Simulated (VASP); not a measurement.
# SrWO4 (I4_1/a) in VASP: notebook

SrWO4 is run at these levels: PBEsol; tasks: single point.

Program: VASP 6.6.1. These are calculated values, not measurements. Logs are shortened: lines on timing, memory, paths and dates and some standing lists are left out, and cuts for length are marked.

### 1 The cell of the first run

It takes space group I4_1/a (No. 88, tetragonal). The conventional cell has a = 5.440 Å, b = 5.440 Å, c = 11.940 Å, α = 90.00°, β = 90.00°, γ = 90.00°. Within 2.4 Å of W (site symmetry -4) lie 4 O at 1.80 Å. Within 3.4 Å of Sr (site symmetry -4) lie 8 O at 2.58 to 2.62 Å. Within 2.4 Å of O (site symmetry 1) lie 1 W at 1.80 Å.

### 2 Single point, PBEsol

INCAR reads:

```
SYSTEM = SrWO4
PREC     = Accurate       ! precision mode
ENCUT    = 600            ! plane-wave cutoff, eV
EDIFF    = 1E-6           ! SCF threshold, eV
ISMEAR   = -1             ! smearing method
SIGMA    = 0.05           ! smearing width, eV
LREAL    = .FALSE.        ! projectors in reciprocal space
LASPH    = .TRUE.         ! aspherical terms in the spheres
NELM     = 120            ! most SCF steps
ALGO     = Normal         ! electronic algorithm
ISIF     = 2              ! what is computed and relaxed
LWAVE    = .FALSE.        ! write WAVECAR
LCHARG   = .FALSE.        ! write CHGCAR
GGA      = PS             ! functional
NBANDS   = 60             ! bands
GGA_COMPAT= .FALSE.
```

KPOINTS reads:

```
Automatic mesh
0
G
  7 7 7
  0 0 0
```

POSCAR reads:

```
SrWO4
1.0
   -2.7201121709      2.7201121709      5.9699255756
    2.7201121709     -2.7201121709      5.9699255756
    2.7201121709      2.7201121709     -5.9699255756
W Sr O
2 2 8
Direct
    0.5000000000      0.5000000000      0.0000000000
    0.2500000000      0.7500000000      0.5000000000
    0.0000000000      0.0000000000      0.0000000000
    0.7500000000      0.2500000000      0.5000000000
    0.3091570900      0.4314262200      0.4066019300
    0.1814262200      0.2748242900      0.6222691300
    0.6525551600      0.5591570900      0.3777308700
    0.0248242900      0.9025551600      0.5933980700
    0.7251757100      0.3474448400      0.9066019300
    0.0974448400      0.6908429100      0.1222691300
    0.5685737800      0.9751757100      0.8777308700
    0.4408429100      0.8185737800      0.0933980700
```

Potentials or basis: VASP PAW PBE potentials, release 64 (W_sv, Sr_sv, O).

On the command line:

```bash
$ cat potpaw_PBE.64/W_sv/POTCAR potpaw_PBE.64/Sr_sv/POTCAR potpaw_PBE.64/O/POTCAR > POTCAR
$ mpirun -np 1 vasp_std > vasp.out
```

OUTCAR:

```text
SYSTEM = SrWO4
   PREC = Accurate
   ENCUT = 600
   EDIFF = 1E-6
   ISMEAR = -1
   LREAL = .FALSE.
   LASPH = .TRUE.
   NELM = 120
   ISIF = 2
   GGA = PS

 ion  position               nearest neighbor table
   1  0.500  0.500  0.000-   9 1.80  12 1.80   6 1.80   7 1.80   3 3.85   3 3.85   3 3.85   3 3.85
                             4 4.04   4 4.04   4 4.04   4 4.04
   2  0.250  0.750  0.500-   8 1.80   5 1.80  10 1.80  11 1.80   4 3.85   4 3.85   4 3.85   4 3.85
                             3 4.04   3 4.04   3 4.04   3 4.04
   3  0.000  0.000  0.000-   8 2.58  10 2.58   5 2.58  11 2.58   6 2.62   9 2.62  12 2.62   7 2.62
                             1 3.85   1 3.85   1 3.85   1 3.85   4 4.04   4 4.04   2 4.04   2 4.04
   4  0.750  0.250  0.500-   7 2.58   9 2.58   6 2.58  12 2.58   8 2.62  10 2.62   5 2.62  11 2.62
                             2 3.85   2 3.85   2 3.85   2 3.85   1 4.04   1 4.04   3 4.04   3 4.04
   5  0.309  0.431  0.407-   2 1.80   3 2.58   4 2.62
   6  0.181  0.275  0.622-   1 1.80   4 2.58   3 2.62
   7  0.653  0.559  0.378-   1 1.80   4 2.58   3 2.62
   8  0.025  0.903  0.593-   2 1.80   3 2.58   4 2.62
   9  0.725  0.347  0.907-   1 1.80   4 2.58   3 2.62
  10  0.097  0.691  0.122-   2 1.80   3 2.58   4 2.62
  11  0.569  0.975  0.878-   2 1.80   3 2.58   4 2.62
  12  0.441  0.819  0.093-   1 1.80   4 2.58   3 2.62

  LATTYP: Found a body centered tetragonal cell.
 ALAT       =     5.4402243418
 C/A-ratio  =     2.1947350699

  Lattice vectors:

 A1 = (  -2.7201121709,   2.7201121709,   5.9699255756)
 A2 = (   2.7201121709,  -2.7201121709,   5.9699255756)
 A3 = (   2.7201121709,   2.7201121709,  -5.9699255756)

Analysis of symmetry for initial positions (statically):
=====================================================================
 Subroutine PRICEL returns:
 Original cell was already a primitive cell.

 Routine SETGRP: Setting up the symmetry group for a
 body centered tetragonal supercell.

 Subroutine GETGRP returns: Found  8 space group operations
 (whereof  4 operations were pure point group operations)
 out of a pool of 16 trial point group operations.

The static configuration has the point symmetry S_4 .
 The point group associated with its full space group is C_4h.

Analysis of symmetry for dynamics (positions and initial velocities):
=====================================================================
 Subroutine PRICEL returns:
 Original cell was already a primitive cell.

 Routine SETGRP: Setting up the symmetry group for a
 body centered tetragonal supercell.

 Subroutine GETGRP returns: Found  8 space group operations
 (whereof  4 operations were pure point group operations)
 out of a pool of 16 trial point group operations.

The dynamic configuration has the point symmetry S_4 .
 The point group associated with its full space group is C_4h.

 Subroutine INISYM returns: Found  8 space group operations
 (whereof  4 operations are pure point group operations),
 and found     1 'primitive' translations

----------------------------------------------------------------------------------------

                                     Primitive cell

  volume of cell :     176.6862

  direct lattice vectors                    reciprocal lattice vectors
    -2.720112171  2.720112171  5.969925576     0.000000000  0.183815949  0.083753138
     2.720112171 -2.720112171  5.969925576     0.183815949  0.000000000  0.083753138
     2.720112171  2.720112171 -5.969925576     0.183815949  0.183815949  0.000000000

  length of vectors
     7.101973798  7.101973798  7.101973798     0.201997255  0.201997255  0.259955008

  position of ions in fractional coordinates (direct lattice)
     0.500000000  0.500000000  0.000000000
     0.250000000  0.750000000  0.500000000
     0.000000000  0.000000000  0.000000000
     0.750000000  0.250000000  0.500000000
     0.309157090  0.431426220  0.406601930
     0.181426220  0.274824290  0.622269130
     0.652555160  0.559157090  0.377730870
     0.024824290  0.902555160  0.593398070
     0.725175710  0.347444840  0.906601930
     0.097444840  0.690842910  0.122269130
     0.568573780  0.975175710  0.877730870
     0.440842910  0.818573780  0.093398070

  ion indices of the primitive-cell ions
   primitive index   ion index
                 1           1
                 2           2
                 3           3
                 4           4
                 5           5
                 6           6
                 7           7
                 8           8
                 9           9
                10          10
                11          11
                12          12

----------------------------------------------------------------------------------------

 KPOINTS: Automatic mesh

Automatic generation of k-mesh.
 Grid dimensions read from file:
 generate k-points for:    7    7    7

 Generating k-lattice:

  Cartesian coordinates                     Fractional coordinates (reciprocal lattice)
     0.000000000  0.026259421  0.011964734     0.142857143  0.000000000  0.000000000
     0.026259421  0.000000000  0.011964734     0.000000000  0.142857143  0.000000000
     0.026259421  0.026259421  0.000000000     0.000000000  0.000000000  0.142857143

  Length of vectors
     0.028856751  0.028856751  0.037136430

  Shift w.r.t. Gamma in fractional coordinates (k-lattice)
     0.000000000  0.000000000  0.000000000

 Subroutine IBZKPT returns following result:
 ===========================================

 Found     52 irreducible k-points:

 Following reciprocal coordinates:
            Coordinates               Weight
  0.000000  0.000000  0.000000      1.000000
  0.142857  0.000000 -0.000000      8.000000
  0.285714 -0.000000  0.000000      8.000000
  0.428571 -0.000000  0.000000      8.000000
  0.142857  0.142857 -0.000000      8.000000
  0.285714  0.142857  0.000000      8.000000
[... 16 lines left out ...]
  0.142857  0.142857  0.142857      8.000000
  0.285714  0.142857  0.142857      8.000000
 [... further k-points ...]
   k-points           NKPTS =     52   k-points in BZ     NKDIM =     52   number of bands    NBANDS=     60
   number of dos      NEDOS =    301   number of ions     NIONS =     12
   total plane-waves  NPLWV = 216000
   dimension x,y,z NGX =    60 NGY =   60 NGZ =   60
   dimension x,y,z NGXF=   120 NGYF=  120 NGZF=  120
   ions per type =               2   2   8
   NGX,Y,Z   is equivalent  to a cutoff of  14.05, 14.05, 14.05 a.u.
   NGXF,Y,Z  is equivalent  to a cutoff of  28.09, 28.09, 28.09 a.u.
 SYSTEM =  SrWO4
   PREC   = accura    normal or accurate (medium, high low for compatibility)
   ISTART =      0    job   : 0-new  1-cont  2-samecut
   ICHARG =      2    charge: 1-file 2-atom 10-const
   ISPIN  =      1    spin polarized calculation?
   LNONCOLLINEAR =      F non collinear calculations
   LSORBIT =      F    spin-orbit coupling
   LASPH  =      T    aspherical Exc in radial PAW
   ENCUT  =  600.0 eV  44.10 Ry    6.64 a.u.  14.18 14.18 14.18*2*pi/ulx,y,z
   NELM   =    120;   NELMIN=  2; NELMDL= -5     # of ELM steps
   EDIFF  = 0.1E-05   stopping-criterion for ELM
   LREAL  =      F    real-space projection
   EDIFFG = 0.1E-04   stopping-criterion for IOM
   NSW    =      0    number of steps for IOM
   IBRION =     -1    ionic relax: 0-MD 1-quasi-New 2-CG
   NFREE  =      0    steps in history (QN), initial steepest desc. (CG)
   ISIF   =      2    stress and relaxation
   ISYM   =      2    0-nonsym 1-usesym 2-fastsym
   POTIM  = 0.5000    time-step for ionic-motion
   TEBEG  =    0.0;   TEEND  =   0.0 temperature during run
   PSTRESS=    0.0 pullay stress
   NELECT =      96.0000    total number of electrons
   NUPDOWN=      -1.0000    fix difference up-down
   EMIN   =  10.00;   EMAX   =-10.00  energy-range for DOS
   EFERMI =   0.00;   METHOD = LEGACY
   ISMEAR =    -1;   SIGMA  =   0.05  broadening in eV -4-tet -1-fermi 0-gaus
   EFERMI_NEDOS =   21; number of points for ismear=-14 and -15
   IALGO  =     38    algorithm
   IMIX   =      4    mixing-type and parameters
     AMIX     =   0.40;   BMIX     =  1.00
     AMIX_MAG =   1.60;   BMIX_MAG =  1.00
  volume/ion in A,a.u.               =      14.72        99.36
  Fermi-wavevector in a.u.,A,eV,Ry     =   1.335871  2.524429 24.280281  1.784550
  Thomas-Fermi vector in A             =   2.464541
   LORBIT       =      0    0 simple, 1 ext, 2 COOP (PROOUT), +10 PAW based schemes
   GGA     = PS    functional components
   LHFCALC =     F    Hartree Fock is set to
   AEXX    =    0.0000 exact exchange contribution
   IVDW    =     0    specifies the selected vdW correction
   LEPSILON=     F    determine dielectric tensor
   LRPA    =     F    only Hartree local field effects (RPA)
 non-spin polarized calculation
  energy-cutoff  :      600.00
  volume of cell :      176.69
 maximum number of plane-waves:      5932
 NGX is ok and might be reduce to    60
   NGX = 29   NGY = 29   NGZ = 29

 number of electron      95.9999999 magnetization

 Free energy of the ion-electron system (eV)
  ---------------------------------------------------
  ext. energy  EPLUGINS =         0.00000000
  ---------------------------------------------------
  free energy    TOTEN  =      -104.92190425 eV

  energy without entropy =     -104.92190425  energy(sigma->0) =     -104.92190425

 E-fermi :   2.5134     XC(G=0): -10.2836

 val. band max:        1.2208305199   @ k =   0.0000   0.0000   0.0000
 cond. band min:       5.6069084111   @ k =   0.0000   0.0000   0.0000
 fundamental gap:      4.3860778912
 Fermi energy:         2.5134102985

 k-point     1 :       0.0000    0.0000    0.0000
  band No.  band energies     occupation
      1     -72.1506      2.00000
      2     -72.1503      2.00000
      3     -36.5721      2.00000
      4     -36.5721      2.00000
      5     -36.5701      2.00000
      6     -36.5683      2.00000
[... 52 lines left out ...]
     59       8.5549      0.00000
     60       8.9737      0.00000

 k-point     2 :       0.1429    0.0000   -0.0000
  band No.  band energies     occupation
      1     -72.1506      2.00000
      2     -72.1503      2.00000
      3     -36.5724      2.00000
      4     -36.5722      2.00000
      5     -36.5708      2.00000
      6     -36.5680      2.00000
[... 52 lines left out ...]
     59       8.6005      0.00000
     60       9.1058      0.00000

 k-point     3 :       0.2857   -0.0000    0.0000
  band No.  band energies     occupation
      1     -72.1506      2.00000
      2     -72.1503      2.00000
      3     -36.5729      2.00000
      4     -36.5725      2.00000
      5     -36.5715      2.00000
      6     -36.5675      2.00000
[... 1312 lines left out ...]
     59       8.5616      0.00000
     60       9.3923      0.00000

 k-point    24 :       0.2857    0.1429    0.1429
  band No.  band energies     occupation
      1     -72.1505      2.00000
      2     -72.1504      2.00000
      3     -36.5735      2.00000
      4     -36.5724      2.00000
      5     -36.5717      2.00000
      6     -36.5688      2.00000
[... 52 lines left out ...]
     59       8.8717      0.00000
     60       9.4287      0.00000

 [... further k-points ...]

------------------------ aborting loop because EDIFF is reached ----------------------------------------

  FORCE on cell =-STRESS in cart. coord.  units (eV):
  Direction    XX          YY          ZZ          XY          YZ          ZX
  --------------------------------------------------------------------------------------
  -------------------------------------------------------------------------------------
  Total       -0.5576506     -0.5576506     -0.7203628      0.0000002      0.0000000      0.0000000
  in kB       -5.0567349     -5.0567349     -6.5321979      0.0000019      0.0000000      0.0000000
  external PRESSURE =      -5.5485559 kB  Pullay stress =       0.0000000 kB

 VOLUME and BASIS-vectors are now :
 -----------------------------------------------------------------------------
  energy-cutoff  :      600.00
  volume of cell :      176.69
      direct lattice vectors                 reciprocal lattice vectors
    -2.720112171  2.720112171  5.969925576     0.000000000  0.183815949  0.083753138
     2.720112171 -2.720112171  5.969925576     0.183815949  0.000000000  0.083753138
     2.720112171  2.720112171 -5.969925576     0.183815949  0.183815949  0.000000000

 POSITION                                       TOTAL-FORCE (eV/Angst)
 -----------------------------------------------------------------------------------
      0.00000      0.00000      5.96993        -0.000000     -0.000000     -0.000000
      2.72011      0.00000      2.98496        -0.000000     -0.000000     -0.000000
      0.00000      0.00000      0.00000        -0.000000     -0.000000     -0.000000
      0.00000      2.72011      2.98496        -0.000000     -0.000000     -0.000000
      1.43859      0.77342      1.99384        -0.130543      0.072226     -0.101637
      1.94670      1.43859     -0.99112        -0.072226     -0.130543     -0.101637
      0.77342      1.28152      4.97881         0.072226      0.130543     -0.101637
      4.00164     -0.77342      1.99384         0.130543     -0.072226     -0.101637
      1.43859      3.49353      0.99112        -0.130543      0.072226      0.101637
      1.94670     -1.28152      3.97608        -0.072226     -0.130543      0.101637
      3.49353      1.28152      3.97608         0.072226      0.130543      0.101637
      1.28152     -0.77342      6.96104         0.130543     -0.072226      0.101637
 -----------------------------------------------------------------------------------
    total drift:                               -0.000000      0.000000     -0.000000

  FREE ENERGIE OF THE ION-ELECTRON SYSTEM (eV)
  ---------------------------------------------------
  free  energy   TOTEN  =      -104.9219042489 eV

  energy  without entropy=     -104.9219042489  energy(sigma->0) =     -104.92190425
```

Wall time 10 min (1 thread of Intel Xeon 6975P-C (Granite Rapids), shared host); peak memory 0.86 GiB.

What came out:

* Free energy: -104.9219 eV
* Pressure: -0.6 GPa
* Largest force: 0.181 eV/Å
* Band gap on the k mesh: 4.39 eV

Forces on the atoms (eV/Å):
```
W    0.000  0.000  0.000
W    0.000  0.000  0.000
Sr   0.000  0.000  0.000
Sr   0.000  0.000  0.000
O   -0.131  0.072 -0.102
O   -0.072 -0.131 -0.102
O    0.072  0.131 -0.102
O    0.131 -0.072 -0.102
O   -0.131  0.072  0.102
O   -0.072 -0.131  0.102
O    0.072  0.131  0.102
O    0.131 -0.072  0.102
```

Caveat: the PAW data sets were made with another functional, which shifts forces and pressure a little; spin-orbit coupling is left out, which moves the levels of the heavy elements. A k mesh can miss the band edges.

### 3 Single point, PBEsol

INCAR reads:

```
PREC = Accurate ; ENCUT = 600
EDIFF = 1E-6 ; ISMEAR = -1
SIGMA = 0.05 ; LREAL = F
LASPH = T ; NELM = 120
ALGO = Normal ; ISIF = 2
LWAVE = F ; LCHARG = F
GGA = PS ; NBANDS = 60
GGA_COMPAT = F
```

KPOINTS reads:

```
Automatic mesh
0
Gamma
  7 7 7
```

POSCAR is that of step 2.

Potentials or basis: VASP PAW PBE potentials, release 64 (W_sv, Sr_sv, O).

On the command line:

```bash
$ cat potpaw_PBE.64/W_sv/POTCAR potpaw_PBE.64/Sr_sv/POTCAR potpaw_PBE.64/O/POTCAR > POTCAR
$ mpirun -np 1 vasp_std > vasp.out
```

Wall time 9.4 min (1 thread of Intel Xeon 6975P-C (Granite Rapids), shared host); peak memory 0.86 GiB.

The run converged. Its results:

| Property | Result |
| --- | --- |
| Free energy | -104.9219 eV |
| Pressure | -0.6 GPa |
| Largest force | 0.181 eV/Å |
| Band gap on the k mesh | 4.39 eV |

Forces in eV/Å, atoms in the order of the input:
```
W    0.000  0.000  0.000
W    0.000  0.000  0.000
Sr   0.000  0.000  0.000
Sr   0.000  0.000  0.000
O   -0.131  0.072 -0.102
O   -0.072 -0.131 -0.102
O    0.072  0.131 -0.102
O    0.131 -0.072 -0.102
O   -0.131  0.072  0.102
O   -0.072 -0.131  0.102
O    0.072  0.131  0.102
O    0.131 -0.072  0.102
```

Stress tensor (GPa, compression positive):
```
-0.51  0.00  0.00
 0.00 -0.51  0.00
 0.00  0.00 -0.65
```

Levels at points of the mesh, in eV from the valence-band top:
| k point | band 45 | band 46 | band 47 | band 48 | band 49 | band 50 | band 51 | band 52 |
| --- | --- | --- | --- | --- | --- | --- | --- | --- |
| (0.00, 0.00, 0.00) | -0.72 | -0.31 | 0.00 | 0.00 | 4.39 | 4.75 | 4.98 | 5.06 |

Caveat: the PAW data sets were made with another functional, which shifts forces and pressure a little; spin-orbit coupling is left out, which moves the levels of the heavy elements.

(Part 1 of 2 ends here.)
